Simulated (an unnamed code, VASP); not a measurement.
# CaF2 (Fluorite): VASP beside the unnamed code

Aim: how closely do two programs agree when they are given the same cell, functional and k mesh? The cell is taken from a series of VASP runs on this material, whose earlier steps may have relaxed, scaled or displaced it; both programs get it as it stands.

Calculated with the unnamed code; plane waves, with VASP 6.6.1 beside it; relaxation of cell and atoms at LDA.

## Step 1: Starting point

Symmetry: Fm-3m, No. 225, cubic system. Conventional cell: a = 5.338 Å, b = 5.338 Å, c = 5.338 Å, α = 90.00°, β = 90.00°, γ = 90.00°. Nearest to Ca lie 8 F at 2.31 Å. Nearest to F lie 4 Ca at 2.31 Å. Farther neighbours and most contacts between anions are not listed.

Structure file:

```cif
data_structure
_symmetry_space_group_name_H-M 'Fm-3m'
_symmetry_Int_Tables_number 225
_cell_length_a 5.3378
_cell_length_b 5.3378
_cell_length_c 5.3378
_cell_angle_alpha 90.000
_cell_angle_beta 90.000
_cell_angle_gamma 90.000
_cell_volume 152.08
loop_
_atom_site_label
_atom_site_type_symbol
_atom_site_symmetry_multiplicity
_atom_site_Wyckoff_symbol
_atom_site_fract_x
_atom_site_fract_y
_atom_site_fract_z
_atom_site_occupancy
Ca1 Ca 4 a 0.00000 0.00000 0.00000 1
F1 F 8 c 0.25000 0.25000 0.75000 1
```

## Step 2: VASP: relaxation of cell and atoms, LDA

The relaxed volume is the usual yardstick between codes: its relative difference is about their pressure difference at one cell divided by the bulk modulus.

Lines of VASP's logs that name or quote its potential files are left out.

INCAR reads:

```
SYSTEM = CaF2
PREC = Accurate
ENCUT = 520
EDIFF = 1E-06
NELM = 100
ISMEAR = 0
SIGMA = 0.03
LREAL = .FALSE.
ALGO = Normal
GGA = CA
NBANDS = 18
LORBIT = 11
LWAVE = .FALSE.
LCHARG = .FALSE.
KPAR = 2
IBRION = 2
NSW = 50
ISIF = 3
EDIFFG = -0.01
```

POSCAR reads:

```
CaF2
1.0
    0.0000000000      2.6688892328      2.6688892328
    2.6688892328      0.0000000000      2.6688892328
    2.6688892328      2.6688892328      0.0000000000
Ca F
1 2
Direct
    0.0000000000      0.0000000000      0.0000000000
    0.7500000000      0.7500000000      0.7500000000
    0.2500000000      0.2500000000      0.2500000000
```

KPOINTS reads:

```
Automatic mesh
0
Gamma
8 8 8
0 0 0
```

The projector-augmented-wave data sets are Ca_sv and F (LDA family, release 64).

Command:

```sh
$ mpirun -np 2 vasp_std
```

Numbers of over 12 decimals in the logs are rounded to 6 here.

The log of the run:

```text
[banner, memory and clock lines left out]
running    2 mpi-ranks, on    1 nodes
 distrk:  each k-point on    1 cores,    2 groups
 distr:  one band on    1 cores,    1 groups

 POSCAR found type information on POSCAR CaF
 POSCAR found :  2 types and       3 ions
 LDA part: xc-table for (Slater(with rela. corr.)+CA(PZ))
 , standard interpolation
 POSCAR, INCAR and KPOINTS ok, starting setup
 FFT: planning ... GRIDC
 FFT: planning ... GRID_SOFT
 FFT: planning ... GRID
 WAVECAR not read
 entering main loop
       N       E                     dE             d eps       ncg     rms          rms(c)
DAV:   1     0.213587599256E+03    0.21359E+03   -0.13876E+04  1044   0.137E+03
DAV:   2    -0.100876920806E+02   -0.22368E+03   -0.21844E+03  1308   0.368E+02
DAV:   3    -0.199001218618E+02   -0.98124E+01   -0.97850E+01  1112   0.823E+01
DAV:   4    -0.202834580692E+02   -0.38334E+00   -0.38292E+00  1736   0.123E+01
DAV:   5    -0.202873537433E+02   -0.38957E-02   -0.38954E-02  1146   0.133E+00    0.770E+00
DAV:   6    -0.190688197472E+02    0.12185E+01   -0.53219E+00  1070   0.164E+01    0.303E+00
DAV:   7    -0.190270489663E+02    0.41771E-01   -0.15726E-01  1232   0.373E+00    0.165E+00
DAV:   8    -0.190068003293E+02    0.20249E-01   -0.30676E-02  1276   0.195E+00    0.169E-01
DAV:   9    -0.190072126520E+02   -0.41232E-03   -0.42887E-03  1416   0.506E-01    0.112E-01
DAV:  10    -0.190073576711E+02   -0.14502E-03   -0.40022E-04  1178   0.169E-01    0.217E-02
DAV:  11    -0.190073637040E+02   -0.60329E-05   -0.24718E-05  1182   0.522E-02    0.977E-03
DAV:  12    -0.190073629392E+02    0.76475E-06   -0.93023E-06  1660   0.283E-02
   1 F= -.19007363E+02 E0= -.19007363E+02  d E =-.190074E+02
 curvature:   0.00 expect dE= 0.000E+00 dE for cont linesearch  0.000E+00
 trial: gam= 0.00000 g(F)=  0.540E-47 g(S)=  0.129E-04 ort = 0.000E+00 (trialstep = 0.100E+01)
 search vector abs. value=  0.129E-04
 reached required accuracy - stopping structural energy minimisation
```

OUTCAR, selected parts (step 2):

```text
ion  position               nearest neighbor table
   1  0.000  0.000  0.000-   2 2.31   2 2.31   2 2.31   2 2.31   3 2.31   3 2.31   3 2.31   3 2.31

  LATTYP: Found a face centered cubic cell.
 ALAT       =     5.3377784656

 Subroutine GETGRP returns: Found 48 space group operations
 (whereof 48 operations were pure point group operations)

The static configuration has the point symmetry O_h .

 Found     29 irreducible k-points:

   k-points           NKPTS =     29   k-points in BZ     NKDIM =     29   number of bands    NBANDS=     18

   dimension x,y,z NGX =    28 NGY =   28 NGZ =   28
   dimension x,y,z NGXF=    56 NGYF=   56 NGZF=   56

   ENCUT  =  520.0 eV  38.22 Ry    6.18 a.u.   7.02  7.02  7.02*2*pi/ulx,y,z

   NELECT =      24.0000    total number of electrons

 k-points in reciprocal lattice and weights: Automatic mesh
   0.00000000  0.00000000  0.00000000       0.002
   0.12500000  0.00000000  0.00000000       0.016
   0.25000000  0.00000000  0.00000000       0.016
   0.37500000  0.00000000  0.00000000       0.016
   0.50000000  0.00000000  0.00000000       0.008
   0.12500000  0.12500000  0.00000000       0.012
   0.25000000  0.12500000  0.00000000       0.047
   0.37500000  0.12500000  0.00000000       0.047
   0.50000000  0.12500000  0.00000000       0.047
[...]
-0.37500000  0.50000000  0.12500000       0.023
  -0.25000000  0.50000000  0.25000000       0.012

 average (electrostatic) potential at core
       1 -44.9618       2 -76.5062       3 -76.5062

 E-fermi :  -0.7343

 k-point     1 :       0.0000    0.0000    0.0000
  band No.  band energies     occupation
    ...
      8      -3.3710      2.00000
      9      -3.3710      2.00000
     10      -1.2394      2.00000
     11      -1.2394      2.00000
     12      -1.2394      2.00000
     13       6.3469      0.00000
     14       8.3140      0.00000
     15       8.3140      0.00000
     16      10.7791      0.00000
     17      10.7791      0.00000
    ...

 k-point     2 :       0.1250    0.0000    0.0000
  band No.  band energies     occupation
    ...
      8      -3.2896      2.00000
      9      -3.2142      2.00000
     10      -1.4444      2.00000
     11      -1.3205      2.00000
     12      -1.3205      2.00000
     13       6.7650      0.00000
     14       8.3555      0.00000
     15       8.3555      0.00000
     16      10.6069      0.00000
     17      10.7287      0.00000
    ...

 k-point     3 :       0.2500    0.0000    0.0000
  band No.  band energies     occupation
    ...
      8      -3.0788      2.00000
      9      -2.8447      2.00000
     10      -1.8701      2.00000
     11      -1.5230      2.00000
     12      -1.5230      2.00000
     13       7.6884      0.00000
     14       8.4520      0.00000
     15       8.4520      0.00000
     16      10.3251      0.00000
     17      10.6094      0.00000
    ...

  Total       -0.0163224     -0.0163224     -0.0163224      0.0000000      0.0000000     -0.0000000
  in kB       -0.6878169     -0.6878169     -0.6878169      0.0000000      0.0000000     -0.0000000
  external PRESSURE =      -0.6878169 kB  Pullay stress =       0.0000000 kB

  energy-cutoff  :      520.00
  volume of cell :       38.02
      direct lattice vectors                 reciprocal lattice vectors
     0.000000000  2.668889233  2.668889233    -0.187343856  0.187343856  0.187343856
     2.668889233  0.000000000  2.668889233     0.187343856 -0.187343856  0.187343856
     2.668889233  2.668889233  0.000000000     0.187343856  0.187343856 -0.187343856

 POSITION                                       TOTAL-FORCE (eV/Angst)
 -----------------------------------------------------------------------------------
      0.00000      0.00000      0.00000        -0.000000      0.000000     -0.000000
      4.00333      4.00333      4.00333        -0.000000     -0.000000      0.000000
      1.33444      1.33444      1.33444         0.000000      0.000000     -0.000000
 -----------------------------------------------------------------------------------
    total drift:                                0.000000      0.000000      0.000000

  FREE ENERGIE OF THE ION-ELECTRON SYSTEM (eV)
  ---------------------------------------------------
  free  energy   TOTEN  =       -19.0073629392 eV

  energy  without entropy=      -19.0073629392  energy(sigma->0) =      -19.00736294

 reached required accuracy - stopping structural energy minimisation

 total charge
# of ion       s       p       d       tot
------------------------------------------
    1        2.026   5.873   0.258   8.157
    2        1.725   4.376   0.000   6.101
    3        1.725   4.376   0.000   6.101
--------------------------------------------------
tot          5.477  14.625   0.258  20.360

[... 3 further parts left out ...]
```

CONTCAR:

```
CaF2
   1.00000000000000
     0.0000000000000000    2.6688892327999998    2.6688892327999998
     2.6688892327999998    0.0000000000000000    2.6688892327999998
     2.6688892327999998    2.6688892327999998    0.0000000000000000
  Ca              F
     1     2
Direct
     0.0000000000000000    0.0000000000000000    0.0000000000000000
     0.7500000000000000    0.7500000000000000    0.7500000000000000
     0.2500000000000000    0.2500000000000000    0.2500000000000000
```

## Step 3: unnamed code: relaxation of cell and atoms, LDA

The unnamed code runs on its default PAW (the set named soft_2) files.

The same cell, functional (in two slightly different forms), mesh and smearing now go to the unnamed code, which takes its cutoff from its data sets.

input.yaml reads:

```yaml
crystal:
  lattice:
    - [0.0, 2.6688892328, 2.6688892328]
    - [2.6688892328, 0.0, 2.6688892328]
    - [2.6688892328, 2.6688892328, 0.0]
  atoms:
    - { symbol: Ca, position: [0.0, 0.0, 0.0] }
    - { symbol: F, position: [0.75, 0.75, 0.75] }
    - { symbol: F, position: [0.25, 0.25, 0.25] }
hamiltonian:
  xc: lda
  pseudopotentials: { kind: paw }
kpoints:
  mp_grid: { grid: [8, 8, 8] }
scf:
  occupations: { method: gaussian, width: 0.03 }
relax:
  f_tol: 0.01
  max_steps: 60
  cell: { stress_tol: 0.05 }
output:
  forces: true
  stress: true
  write_density: true
  write_potential: true
  elf: true
  volumetric_format: npy
```

Command:

```sh
$ dft run input.yaml --threads 4 --pin off --max-ram 9216MiB --backend cpu --events-out ev --progress --plain --runs-dir out
```

The log of the run:

```text
Engine: dft, aarch64-unknown-linux-gnu
Pseudopotentials: kind: paw
Pseudopotential: Ca, paw, valence charge 10, recommended cutoff 420 eV (normal), Ca.paw
Pseudopotential: F, paw, valence charge 7, recommended cutoff 420 eV (normal), F.paw
Functional definition: SPW92
  exchange = slater_x
  correlation = pw_c
Crystal: 3 atoms, lattice volume = 38.021 Å³
Basis set: ecut = 420 eV, 725 PW (Γ)
Bands: 16, of which v1, the nominal top of the filled ones, is band 12 counted from 1 (11 counted from 0)
Symmetry: 48 space group operations
Space group: Fm-3m (ITA 225), of the structure as read, at distance tolerance 3.4e-5 Å
k-points: 29 of 512
Non-local potential: Ca, projectors of the file, l = 0: 3, l = 1: 2, l = 2: 2
Non-local potential: F, projectors of the file, l = 0: 2, l = 1: 2, l = 2: 1
PAW form: soft (Blöchl's): semilocal exchange-correlation on the pseudo side does not see the compensation charge
PAW frozen core: Ca, regenerated for the run's functional, and the local potential with it (the file was generated under x = pbe(κ = 0.804, μ = 0.219515), c = pbe(β = 0.066725))
PAW frozen core: F, regenerated for the run's functional, and the local potential with it (the file was generated under x = pbe(κ = 0.804, μ = 0.219515), c = pbe(β = 0.066725))
PAW one-centre angular grid: Ca, 110 points (default); XC on 64 Gauss nodes
PAW one-centre angular grid: F, 110 points (default); XC on 64 Gauss nodes
Initial density: superposition of atomic densities (neutral atoms: chi_scale 0, normalization atom), corrected by the library's trained network
Initial wavefunctions: pseudopotential atomic-orbital guess
Functional: x = slater, c = lda
SCF iter   1: F=—  HF=-3366.688117 eV  |F-HF|=—  |Δ(HF+E_count)|=         —  Δρ=1.96e-2  dr2=1.04e-1  ethr=1.77e-3  ⟨swp⟩=6.4  Hψ=2845  notcnv=0
preconditioner: auto → none  [insulator: Δε(μ)=7.065 eV  Ē_g=18.348 eV  σ=0.030 eV  W_gap=1.00  n_scr=14 (ndim 8)  ℏωp=28.2 eV  f_vac=0.104  D(μ)=0.00/eV (n_scr^D=0)  ε∞_Penn≈3.4]
SCF iter   2: F=—  HF=-3366.661624 eV  |F-HF|=—  |Δ(HF+E_count)|=   2.65e-2  Δρ=1.02e-2  dr2=1.87e-2  ethr=4.32e-4  ⟨swp⟩=2.0  Hψ=1100  notcnv=0
SCF iter   3: F=—  HF=-3366.655572 eV  |F-HF|=—  |Δ(HF+E_count)|=   6.05e-3  Δρ=2.03e-3  dr2=7.96e-4  ethr=7.81e-5  ⟨swp⟩=2.0  Hψ=782  notcnv=0
SCF iter   4: F=—  HF=-3366.655333 eV  |F-HF|=—  |Δ(HF+E_count)|=   2.40e-4  Δρ=4.81e-4  dr2=2.38e-5  ethr=3.32e-6  ⟨swp⟩=2.5  Hψ=788  notcnv=0
SCF iter   5: F=—  HF=-3366.655326 eV  |F-HF|=—  |Δ(HF+E_count)|=   6.46e-6  Δρ=3.34e-5  dr2=1.67e-7  ethr=9.92e-8  ⟨swp⟩=2.3  Hψ=702  notcnv=0
SCF iter   6: F=-3366.655326 eV  HF=-3366.655326 eV  |F-HF|=2.17e-9  |Δ(HF+E_count)|=   5.41e-9  Δρ=3.33e-6  dr2=2.80e-9  ethr=4.17e-10  ⟨swp⟩=7.8  Hψ=2523  notcnv=0
SCF 1 converged in 6 iterations: F = -3366.655326 eV  dr2 = 2.80e-9
  greatest PAW one-centre occupation: 0.996 electrons in one spin orbital (limit 2), on the Ca atom at site 0 (counted from 0), in its partial waves of l = 0
relax step   1: F+E_penalty+E_count = -3366.65532613 eV  Δ(F+E_penalty+E_count) = +0.000e0 eV  max|allowed force component| = 8.481e-18 eV/Å  Δτ_max = 0.0000 Å  P = -0.666 GPa  Ω = 38.021 Å³  (6 SCF iters, dr2 threshold 1.00e-7 eV, accepted)
[...]
relax step   2: F+E_penalty+E_count = -3366.65687127 eV  Δ(F+E_penalty+E_count) = -1.545e-3 eV  max|allowed force component| = 4.356e-17 eV/Å  Δτ_max = 0.0000 Å  P = -0.101 GPa  Ω = 37.825 Å³  energy of the carried Pulay correction = +1.076e-3 eV  (4 SCF iters, dr2 threshold 3.00e-7 eV, accepted)
[...]
relax step   3: F+E_penalty+E_count = -3366.65707482 eV  Δ(F+E_penalty+E_count) = -2.036e-4 eV  max|allowed force component| = 4.433e-17 eV/Å  Δτ_max = 0.0000 Å  P = +0.002 GPa  Ω = 37.790 Å³  energy of the carried Pulay correction = +1.269e-3 eV  (4 SCF iters, dr2 threshold 2.57e-8 eV, accepted)
[...]
relax step   4: F+E_penalty+E_count = -3366.65595694 eV  Δ(F+E_penalty+E_count) = +1.118e-3 eV  max|allowed force component| = 3.624e-17 eV/Å  Δτ_max = 0.0000 Å  P = -0.060 GPa  Ω = 37.790 Å³  stress off target by 6.02e-2 GPa  SCF on the basis re-selected at this cell (its energy is not comparable with the rows above)  (5 SCF iters)
[...]
relax step   5: F+E_penalty+E_count = -3366.65607270 eV  Δ(F+E_penalty+E_count) = -1.158e-4 eV  max|allowed force component| = 4.375e-17 eV/Å  Δτ_max = 0.0000 Å  P = -0.003 GPa  Ω = 37.770 Å³  energy of the carried Pulay correction = +1.118e-4 eV  (4 SCF iters, dr2 threshold 9.07e-9 eV, accepted)
[...]
relax step   6: F+E_penalty+E_count = -3366.65607270 eV  Δ(F+E_penalty+E_count) = -2.565e-10 eV  max|allowed force component| = 3.778e-17 eV/Å  Δτ_max = 0.0000 Å  P = -0.005 GPa  Ω = 37.770 Å³  stress off target by 5.14e-3 GPa  SCF on the basis re-selected at this cell (its energy is not comparable with the rows above)  (5 SCF iters)
basis re-selected at this cell: Δ(F+E_penalty+E_count) = -2.565e-10 eV, ΔP = -0.002 GPa vs the last step (what re-selecting the basis moved, of the pressure what is left beyond the Pulay correction that the steps carried, after the strain that the cell walked since its last selection, with what the two solves' SCF thresholds leave and, on support functions, any second-order correction that the steps lacked; it is no  [...]
SCF converged after 5 iterations
Free energy (F): -3366.656073 eV
Harris-Foulkes:  -3366.656073 eV  (|F-HF|=4.55e-12)
Internal energy: -3366.656073 eV  (E = F + TS)
E sigma→0 (E₀):  -3366.656073 eV
Fermi energy:    7.344724 eV
--- Per-component energies (eV) ---
  E_band       = -173.913326
  E_kinetic    = 691.832896
  E_local      = -1725.576208  (includes V_loc(G=0)·N_el)
  E_nonlocal   = 218.438276
  E_hartree    = 608.372462
  E_xc         = -293.504381
  E_vxc        = -374.962395  (∫ρ·V_xc dr)
  E_paw        = -1191.637564  (= ΣΔE_a)
  E_vpaw       = -200.394942  (= ΣTr[D̂ρ^β])
  E_aug_tail   = 0.004083  (compensation charges beyond the density's cutoff)
  E_ewald      = -1675.095306
  E_core_change = 0.509669  (= ΣΔE_core)
  E_smearing   = -0.000000  (= −TS)
  E_closure    = -0.000000  (closes the sum)
  Σ components = -3366.656073   (vs F -3366.656073, Δ=0.00e0)
--- Forces (eV/Å), atoms counted from 1 ---
  atom   1  Ca    -0.00000000     0.00000000     0.00000000
  atom   2  F     -0.00000000    -0.00000000    -0.00000000
  atom   3  F      0.00000000     0.00000000     0.00000000
  max |Σ_I F_I| component: 4.63e-18 eV/Å
--- Stress (GPa, compression-positive) ---
       -0.005138       0.000000       0.000000
       -0.000000      -0.005138       0.000000
       -0.000000       0.000000      -0.005138
  P = ⅓ Tr σ = -0.0051 GPa (-0.051 kbar)
--- Band table (eV; the first three rows and the last of 29) ---
  k-point 0: bands = [... 8 lower, 1.2407, 3.3831, 3.3831, 3.3831, 11.0353, 12.9775, 12.9775, 15.4571]
  k-point 1: bands = [... 8 lower, 1.3986, 3.1779, 3.3010, 3.3010, 11.4535, 13.0192, 13.0192, 15.2851]
  k-point 2: bands = [... 8 lower, 1.7693, 2.7511, 3.0975, 3.0975, 12.3750, 13.1162, 13.1162, 15.0034]
  k-point 28: bands = [... 8 lower, 2.5117, 2.5117, 3.3305, 3.5510, 12.0941, 13.6735, 13.9753, 13.9753]
--- Relaxed structure (4 steps of the walk, 4 accepted, 2 SCFs on fresh bases) ---
  F+E_penalty+E_count = -3366.65607270 eV   max|allowed force component| = 3.778e-17 eV/Å   (the final SCF, on the basis selected at the relaxed cell)
  cell:  # Å, volume = 37.7700 Å³
    - [0, 2.663006, 2.663006]
    - [2.663006, 0, 2.663006]
    - [2.663006, 2.663006, 0]
  atoms:
    - { symbol: Ca, position: [0, 0, 0] }
    - { symbol: F, position: [0.75, 0.75, 0.75] }
    - { symbol: F, position: [0.25, 0.25, 0.25] }
```

Run time: 2.5 s. Hardware: 4 threads of Arm Neoverse V1, shared host; peak memory 0.3 GiB.

## Step 4: Side by side

Known differences besides the potentials themselves: the two LDA forms differ slightly; both relaxations stop at a tolerance, which leaves soft axes loose, and VASP keeps its plane-wave basis; the cutoff is 420 eV in the unnamed code and 520 eV in VASP; VASP's log shows a relativistic correction to its local exchange, the unnamed code's none; the unnamed code adds a Pulay correction to the stress that steers its cell, VASP none. Total energies have different zeros and are not compared.

Both answers:

| quantity | unnamed code | VASP | difference |
| --- | --- | --- | --- |
| volume (Å³) | 37.77 | 38.02 | -0.66 % |
| edge a after relaxation, in the typed setting (Å) | 3.766 | 3.774 | -0.22 % |

The walks stopped with -0.01 GPa left in the unnamed code and -0.07 GPa in VASP; each walk ends within a tolerance, so the volume difference is uncertain by about these residues over the bulk modulus, most in soft cells.

## Step 5: Outcome

| Quantity | Value |
| --- | --- |
| difference in volume (relaxation of cell and atoms, LDA) | -0.66 % |

The difference in volume is -0.66 % (relaxation of cell and atoms, LDA), within the 1.2 % picked in this series as the mark of a large difference, as far as the stopping tolerances let one tell. Such differences can come from data sets, numerical settings and the points named under the comparisons, not from the functional's error against experiment.

[Lines on the potential files, build, host, timing and source positions are cut from VASP's logs without a mark.]

[Logs are printed without paths, hosts, clocks, repeated set-up lines and the standing remarks that a program may print on its own settings, such as how far it seeks lower states.]

[Hosts, paths, dates, database ids (printed as entryN), source tags and the programs' standing remarks are cut or masked in the printed files.]
